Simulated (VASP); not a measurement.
# The (0 0 1) face of CaGe2 in VASP

Aim: model the (0 0 1) face of CaGe2 by a slab and find how far its highest filled level lies below the vacuum. The start is a computed cell from the Materials Project.

Calculated with VASP 6.6.1; PBEsol; plane waves and PAW (Ca_pv, Ge).

**1. The structure**

The cell holds 10 atoms: 4 Ca and 6 Ge. Its edges and angles: a = 4.049 Å, b = 4.049 Å, c = 30.388 Å, α = 90.0°, β = 90.0°, γ = 120.0°. It derives from CaGe2. The (0 0 1) slab of CaGe2, cut from the database cell. Vacuum lies along c.

As a file:

```
Ca Ge
1.0
     4.04928    0.00000    0.00000
    -2.02464    3.50678    0.00000
     0.00000    0.00000   30.38837
Ca Ge
4 6
Direct
  0.00000 0.00000 0.24680
  0.66667 0.33333 0.41904
  0.66667 0.33333 0.58096
  0.33333 0.66667 0.75320
  0.66667 0.33333 0.31437
  0.00000 0.00000 0.35147
  0.33333 0.66667 0.48279
  0.00000 0.00000 0.51721
  0.33333 0.66667 0.64853
  0.66667 0.33333 0.68563
```

**2. Surface relaxation**

The free atoms relax, while those held by selective dynamics keep their cut positions.

Input file INCAR:

```
SYSTEM = Ca2Ge3
PREC = Normal
ENCUT = 300
EDIFF = 1E-05
NELM = 120
ISMEAR = 1
SIGMA = 0.1
LREAL = .FALSE.
ALGO = Fast
GGA = PS
NBANDS = 38
LORBIT = 11
LWAVE = .FALSE.
LCHARG = .FALSE.
KPAR = 4
IBRION = 2
NSW = 40
ISIF = 2
EDIFFG = -0.03
POTIM = 0.4
MAXMIX = 40
IDIPOL = 3
LDIPOL = .TRUE.
DIPOL = 0.5 0.5 0.5
```

Input file POSCAR:

```
Ca2Ge3
1.0
    4.0492757541      0.0000000000      0.0000000000
   -2.0246378771      3.5067756700      0.0000000000
    0.0000000000      0.0000000000     30.3883686511
Ca Ge
4 6
Selective dynamics
Direct
    0.0000000000      0.0000000000      0.2468049600  F F F
    0.6666666700      0.3333333300      0.4190385600  F F F
    0.6666666700      0.3333333300      0.5809614400  T T T
    0.3333333300      0.6666666700      0.7531950400  T T T
    0.6666666700      0.3333333300      0.3143697300  F F F
    0.0000000000      0.0000000000      0.3514737900  F F F
    0.3333333300      0.6666666700      0.4827919400  F F F
    0.0000000000      0.0000000000      0.5172080600  T T T
    0.3333333300      0.6666666700      0.6485262100  T T T
    0.6666666700      0.3333333300      0.6856302700  T T T
```

Input file KPOINTS:

```
Automatic mesh
0
Gamma
6 6 1
0 0 0
```

PAW data sets: Ca_pv and Ge (PBE family, release 64).

The run is started by

```
> mpirun -np 4 vasp_std
```

Log:

```text
[banner, memory and clock lines left out]
running    4 mpi-ranks, on    1 nodes
 distrk:  each k-point on    1 cores,    4 groups
 distr:  one band on    1 cores,    1 groups

 POSCAR found type information on POSCAR CaGe
 POSCAR found :  2 types and      10 ions
|                                                                             |
|               ----> ADVICE to this user running VASP <----                  |
|                                                                             |
|     You enforced a specific xc type in the INCAR file but a different       |
|     [... a line on the potential file left out ...]
|     I HOPE YOU KNOW WHAT YOU ARE DOING!                                     |
|                                                                             |

 LDA part: xc-table for (Slater+PW92), standard interpolation
 POSCAR, INCAR and KPOINTS ok, starting setup
 FFT: planning ... GRIDC
 FFT: planning ... GRID_SOFT
 FFT: planning ... GRID
 WAVECAR not read
 entering main loop
       N       E                     dE             d eps       ncg     rms          rms(c)
DAV:   1     0.500762240513E+03    0.50076E+03   -0.15655E+04   640   0.115E+03
DAV:   2     0.517091394092E+02   -0.44905E+03   -0.43872E+03   532   0.378E+02
DAV:   3    -0.375389771346E+02   -0.89248E+02   -0.87595E+02   778   0.158E+02
DAV:   4    -0.432541323848E+02   -0.57152E+01   -0.56200E+01   760   0.447E+01
DAV:   5    -0.434964618858E+02   -0.24233E+00   -0.24021E+00   832   0.918E+00    0.565E+00
RMM:   6    -0.435045409891E+02   -0.80791E-02   -0.92319E+00   718   0.102E+01    0.455E+00
RMM:   7    -0.414347331071E+02    0.20698E+01   -0.14715E+00   667   0.757E+00    0.282E+00
RMM:   8    -0.512925391517E+02   -0.98578E+01   -0.75077E+00   731   0.656E+00    0.696E+00
RMM:   9    -0.415906675599E+02    0.97019E+01   -0.14253E+00   726   0.470E+00    0.171E+00
RMM:  10    -0.417988568639E+02   -0.20819E+00   -0.15845E+00   741   0.252E+00    0.175E+00
RMM:  11    -0.413455240678E+02    0.45333E+00   -0.18864E-01   694   0.180E+00    0.511E-01
RMM:  12    -0.413441509156E+02    0.13732E-02   -0.13422E-01   774   0.917E-01    0.351E-01
RMM:  13    -0.413390617882E+02    0.50891E-02   -0.34485E-02   708   0.592E-01    0.131E-01
RMM:  14    -0.413391339247E+02   -0.72137E-04   -0.94979E-03   789   0.299E-01    0.664E-02
RMM:  15    -0.413392283413E+02   -0.94417E-04   -0.18111E-03   781   0.160E-01    0.441E-02
RMM:  16    -0.413391160798E+02    0.11226E-03   -0.67181E-04   714   0.100E-01    0.219E-02
RMM:  17    -0.413391366069E+02   -0.20527E-04   -0.23636E-04   657   0.516E-02    0.113E-02
RMM:  18    -0.413391498789E+02   -0.13272E-04   -0.73696E-05   458   0.324E-02    0.759E-03
RMM:  19    -0.413391527215E+02   -0.28425E-05   -0.34887E-05   458   0.313E-02
   1 F= -.41339153E+02 E0= -.41339640E+02  d E =-.413392E+02
 curvature:   0.00 expect dE= 0.000E+00 dE for cont linesearch  0.000E+00
 trial: gam= 0.00000 g(F)=  0.481E-02 g(S)=  0.000E+00 ort = 0.000E+00 (trialstep = 0.100E+01)
 search vector abs. value=  0.481E-02
 bond charge predicted
       N       E                     dE             d eps       ncg     rms          rms(c)
DAV:   1    -0.413419756839E+02   -0.28258E-02   -0.21384E-01   792   0.303E+00    0.853E-02
RMM:   2    -0.413429769371E+02   -0.10013E-02   -0.12368E-02   664   0.525E-01    0.330E-02
RMM:   3    -0.413435274180E+02   -0.55048E-03   -0.56037E-03   759   0.290E-01    0.178E-02
RMM:   4    -0.413435871392E+02   -0.59721E-04   -0.54220E-04   650   0.866E-02    0.221E-02
RMM:   5    -0.413435933573E+02   -0.62182E-05   -0.67316E-05   460   0.329E-02
   2 F= -.41343593E+02 E0= -.41344155E+02  d E =-.444064E-02
[... from here on, the cycles between the ionic steps are left out ...]
   3 F= -.41349480E+02 E0= -.41350175E+02  d E =-.103273E-01
   4 F= -.41352578E+02 E0= -.41353525E+02  d E =-.134249E-01
   5 F= -.41352933E+02 E0= -.41353804E+02  d E =-.137803E-01
   6 F= -.41352950E+02 E0= -.41353833E+02  d E =-.137976E-01
   7 F= -.41354528E+02 E0= -.41355347E+02  d E =-.157725E-02
   8 F= -.41355410E+02 E0= -.41356176E+02  d E =-.245966E-02
   9 F= -.41355617E+02 E0= -.41356284E+02  d E =-.266680E-02
  10 F= -.41355771E+02 E0= -.41356488E+02  d E =-.282081E-02
  11 F= -.41357305E+02 E0= -.41358006E+02  d E =-.153382E-02
  12 F= -.41360823E+02 E0= -.41361493E+02  d E =-.505201E-02
  13 F= -.41363762E+02 E0= -.41364348E+02  d E =-.799078E-02
  14 F= -.41365729E+02 E0= -.41366379E+02  d E =-.196663E-02
  15 F= -.41369949E+02 E0= -.41370663E+02  d E =-.618715E-02
  16 F= -.41370935E+02 E0= -.41371476E+02  d E =-.717289E-02
  17 F= -.41371736E+02 E0= -.41372361E+02  d E =-.797399E-02
 curvature: -26.69 expect dE=-0.859E-02 dE for cont linesearch -0.250E-05
 trial: gam= 0.17465 g(F)=  0.322E-03 g(S)=  0.000E+00 ort = 0.223E-04 (trialstep = 0.382E+01)
 search vector abs. value=  0.491E-03
 bond charge predicted
       N       E                     dE             d eps       ncg     rms          rms(c)
DAV:   1    -0.413716889129E+02    0.43356E-04   -0.98908E-02   700   0.173E+00    0.791E-02
RMM:   2    -0.413722275080E+02   -0.53860E-03   -0.70152E-03   670   0.396E-01    0.839E-02
RMM:   3    -0.413723493489E+02   -0.12184E-03   -0.14771E-03   703   0.165E-01    0.210E-02
RMM:   4    -0.413723675852E+02   -0.18236E-04   -0.17641E-04   683   0.576E-02    0.269E-02
RMM:   5    -0.413723711316E+02   -0.35464E-05   -0.31345E-05   445   0.280E-02
  18 F= -.41372371E+02 E0= -.41372781E+02  d E =-.635249E-03
 trial-energy change:   -0.000635  1 .order   -0.000616   -0.001244    0.000011
 step:   3.7840(harm=  3.7840)  dis= 0.00000  next Energy=   -41.372352 (dE=-0.616E-03)
 reached required accuracy - stopping structural energy minimisation
```

The job ended after 2.6 min (4 MPI ranks of Intel Xeon Platinum 8259CL at 2.50GHz (Skylake/Cascade Lake), shared host; peak memory 0.95 GiB; 10 min of CPU time).

Lines that name or quote the potential files are left out of all logs, and their timing lines are given in words.

Parts of OUTCAR (step 2):

```text
ion  position               nearest neighbor table
   1  0.000  0.000  0.247-   5 3.11   5 3.11   5 3.11   6 3.18
   2  0.667  0.333  0.419-   7 3.04   7 3.04   7 3.04   6 3.11   6 3.11   6 3.11   5 3.18
   3  0.667  0.333  0.581-   8 3.04   8 3.04   8 3.04   9 3.11   9 3.11   9 3.11  10 3.18
   4  0.333  0.667  0.753-  10 3.11  10 3.11  10 3.11   9 3.18
   5  0.667  0.333  0.314-   6 2.60   6 2.60   6 2.60   1 3.11   1 3.11   1 3.11   2 3.18
   6  0.000  0.000  0.351-   5 2.60   5 2.60   5 2.60   2 3.11   2 3.11   2 3.11   1 3.18
   7  0.333  0.667  0.483-   8 2.56   8 2.56   8 2.56   2 3.04   2 3.04   2 3.04
   8  0.000  0.000  0.517-   7 2.56   7 2.56   7 2.56   3 3.04   3 3.04   3 3.04
   9  0.333  0.667  0.649-  10 2.60  10 2.60  10 2.60   3 3.11   3 3.11   3 3.11   4 3.18
  10  0.667  0.333  0.686-   9 2.60   9 2.60   9 2.60   4 3.11   4 3.11   4 3.11   3 3.18

  LATTYP: Found a hexagonal cell.
 ALAT       =     4.0492757541
 C/A-ratio  =     7.5046429279

 Subroutine GETGRP returns: Found 12 space group operations
 (whereof  6 operations were pure point group operations)

The static configuration has the point symmetry C_3v.
 The point group associated with its full space group is D_3d.

 Found      7 irreducible k-points:

   k-points           NKPTS =      7   k-points in BZ     NKDIM =      7   number of bands    NBANDS=     38

   dimension x,y,z NGX =    18 NGY =   18 NGZ =  140
   dimension x,y,z NGXF=    36 NGYF=   36 NGZF=  280

   ENCUT  =  300.0 eV  22.05 Ry    4.70 a.u.   5.72  5.72 42.92*2*pi/ulx,y,z

   NELECT =      56.0000    total number of electrons

 k-points in reciprocal lattice and weights: Automatic mesh
   0.00000000  0.00000000  0.00000000       0.028
   0.16666667 -0.00000000  0.00000000       0.167
   0.33333333  0.00000000  0.00000000       0.167
   0.50000000  0.00000000  0.00000000       0.083
   0.16666667  0.16666667  0.00000000       0.167
   0.33333333  0.16666667  0.00000000       0.333
   0.33333333  0.33333333  0.00000000       0.056

 dipolmoment           0.000000      0.000000     -0.003433 electrons x Angstroem

 average (electrostatic) potential at core
       1 -50.9018       2 -50.1608       3 -50.0295       4 -50.7457       5 -35.2885
       6 -35.2909       7 -35.6469       8 -35.6417       9 -35.2950      10 -35.2965

 E-fermi :   0.9688

 k-point     1 :       0.0000    0.0000    0.0000
  band No.  band energies     occupation
    ...
     24       0.2121      2.00000
     25       0.2121      2.00000
     26       0.3334      2.00000
     27       0.3334      2.00000
     28       0.5360      2.00000
     29       1.2253     -0.00172
     30       1.2979     -0.00003
     31       1.4609     -0.00000
     32       1.7191     -0.00000
     33       2.0935     -0.00000
    ...

 k-point     2 :       0.1667   -0.0000    0.0000
  band No.  band energies     occupation
    ...
     25      -0.2846      2.00000
     26      -0.1802      2.00000
     27       0.3295      2.00000
     28       0.8818      2.01176
     29       0.9992      0.51064
     30       1.6982     -0.00000
     31       1.7909     -0.00000
     32       1.9968     -0.00000
     33       2.4418     -0.00000
     34       2.5022     -0.00000
    ...

 k-point     3 :       0.3333    0.0000    0.0000
  band No.  band energies     occupation
    ...
     25      -0.6278      2.00000
     26      -0.5220      2.00000
     27      -0.3468      2.00000
     28       0.5122      2.00000
     29       0.6396      2.00003
     30       1.3415     -0.00000
     31       1.4970     -0.00000
     32       1.5888     -0.00000
     33       1.9475     -0.00000
     34       2.3929     -0.00000
    ...

  Total       -2.7150455     -2.7150455     -1.6224757      0.0000000      0.0000000      0.0000000
  in kB      -10.0807994    -10.0807994     -6.0241538      0.0000000      0.0000000      0.0000000
  external PRESSURE =      -8.7285842 kB  Pullay stress =       0.0000000 kB

  energy-cutoff  :      300.00
  volume of cell :      431.51
      direct lattice vectors                 reciprocal lattice vectors
     4.049275754  0.000000000  0.000000000     0.246957743  0.142581119  0.000000000
    -2.024637877  3.506775670  0.000000000     0.000000000  0.285162239  0.000000000
     0.000000000  0.000000000 30.388368651     0.000000000  0.000000000  0.032907328

 POSITION                                       TOTAL-FORCE (eV/Angst)
 -----------------------------------------------------------------------------------
      0.00000      0.00000      7.50000         0.000000     -0.000000      0.297869
      2.02464      1.16893     12.73390        -0.000000     -0.000000      0.071476
      2.02464      1.16893     17.51597        -0.000000      0.000000     -0.001436
     -0.00000      2.33785     22.62743         0.000000     -0.000000      0.008536
      2.02464      1.16893      9.55318        -0.000000      0.000000     -0.017873
      0.00000      0.00000     10.68072         0.000000     -0.000000     -0.160130
     -0.00000      2.33785     14.67126         0.000000     -0.000000     -0.184374
     -2.02464      3.50678     15.67465        -0.000000     -0.000000     -0.012698
     -0.00000      2.33785     19.55553         0.000000      0.000000      0.016972
      2.02464      1.16893     20.66597         0.000000      0.000000     -0.018342
 -----------------------------------------------------------------------------------
    total drift:                               -0.000001     -0.000001      0.008759

  FREE ENERGIE OF THE ION-ELECTRON SYSTEM (eV)
  ---------------------------------------------------
  free  energy   TOTEN  =       -41.3723711316 eV

  energy  without entropy=      -41.3736001592  energy(sigma->0) =      -41.37278081

 reached required accuracy - stopping structural energy minimisation

 vacuum level on the upper side and lower side of the slab         4.364         4.409

 total charge
# of ion       s       p       d       tot
------------------------------------------
    1        0.250   6.109   0.363   6.721
    2        0.210   6.151   0.505   6.866
    3        0.216   6.160   0.536   6.912
    4        0.251   6.122   0.395   6.768
    5        1.162   1.171   0.041   2.374
    6        1.163   1.173   0.038   2.374
    7        1.168   1.209   0.043   2.420
    8        1.171   1.218   0.044   2.432
    9        1.165   1.181   0.040   2.385
   10        1.162   1.188   0.043   2.393
--------------------------------------------------
tot          7.917  31.681   2.047  41.645

[... 3 further parts left out ...]
```

CONTCAR:

```
Ca2Ge3
   1.00000000000000
     4.0492757541000000    0.0000000000000000    0.0000000000000000
    -2.0246378771000000    3.5067756700000001    0.0000000000000000
     0.0000000000000000    0.0000000000000000   30.3883686510999986
  Ca              Ge
     4     6
Selective dynamics
Direct
     0.0000000000000000    0.0000000000000000    0.2468049599999986   F   F   F
     0.6666666699999979    0.3333333300000021    0.4190385599999971   F   F   F
     0.6666666699999979    0.3333333300000021    0.5764037114953557   T   T   T
     0.3333333300000021    0.6666666699999979    0.7446081293139477   T   T   T
     0.6666666699999979    0.3333333300000021    0.3143697300000028   F   F   F
     0.0000000000000000    0.0000000000000000    0.3514737900000000   F   F   F
     0.3333333300000021    0.6666666699999979    0.4827919399999985   F   F   F
     0.0000000000000000    1.0000000000000000    0.5158107430023560   T   T   T
     0.3333333300000021    0.6666666699999979    0.6435201151598291   T   T   T
     0.6666666699999979    0.3333333300000021    0.6800617449924401   T   T   T
```

The PAW data sets were made with PBE, which is usual practice but a small mismatch for other functionals. The data set Ge keeps the semicore shell frozen, which is cheaper and a little less accurate. The run keeps the 6 symmetry operations of its start, so it cannot find a distortion of lower symmetry.

The steps of the relaxation:

```csv
step,energy less that of the first step (eV),largest force (eV/Å)
1,0.0000,0.2969
2,-0.0044,0.2563
3,-0.0103,0.1866
4,-0.0134,0.1898
5,-0.0138,0.1308
6,-0.0138,0.1428
7,-0.0154,0.1030
8,-0.0163,0.1018
9,-0.0165,0.2081
10,-0.0166,0.1533
11,-0.0182,0.1391
12,-0.0217,0.0839
13,-0.0246,0.1711
14,-0.0266,0.1431
15,-0.0308,0.0677
16,-0.0318,0.0998
17,-0.0326,0.0798
18,-0.0332,0.0183
```

The atoms that moved most (Å):

```csv
atom,dx,dy,dz,length
Ca4,0.000,0.000,-0.261,0.261
Ge10,0.000,0.000,-0.169,0.169
Ge9,0.000,0.000,-0.152,0.152
Ca3,0.000,0.000,-0.139,0.139
Ge8,0.000,0.000,-0.042,0.042
```

The relaxed structure:

```
Ca Ge
1.0
     4.04928    0.00000    0.00000
    -2.02464    3.50678    0.00000
     0.00000    0.00000   30.38837
Ca Ge
4 6
Direct
  0.00000 0.00000 0.24680
  0.66667 0.33333 0.41904
  0.66667 0.33333 0.57640
  0.33333 0.66667 0.74461
  0.66667 0.33333 0.31437
  0.00000 0.00000 0.35147
  0.33333 0.66667 0.48279
  0.00000 0.00000 0.51581
  0.33333 0.66667 0.64352
  0.66667 0.33333 0.68006
```

This step gave:

- electronic cycles: 134
- electrons: 56
- free energy (TOTEN): -41.37 eV
- energy at zero smearing: -41.37 eV
- Fermi energy: 0.9688 eV
- labelled metallic, from the levels on this mesh: yes
- dipole moment: 0, 0, -0.003433 e·Å

The run ended after 18 ionic steps, 0.033 eV below its first step, once the forces on the free atoms met EDIFFG = -0.03.

Only the dipole across the slab is computed (IDIPOL = 3); zeros along the plane are no results.

[end of part 1 of 3]

[Lines on the potential files, build, host, timing and source positions are cut from VASP's logs without a mark.]

[Logs are printed without paths, hosts, clocks, repeated set-up lines and the standing remarks that a program may print on its own settings, such as how far it seeks lower states.]

[Hosts, paths, dates, database ids (printed as entryN), source tags and the programs' standing remarks are cut or masked in the printed files.]

[In band tables of VASP the shares of atoms and orbitals are scaled to a sum of 1 inside the atoms' spheres.]

[Runs that stopped without an error message from VASP are left out.]
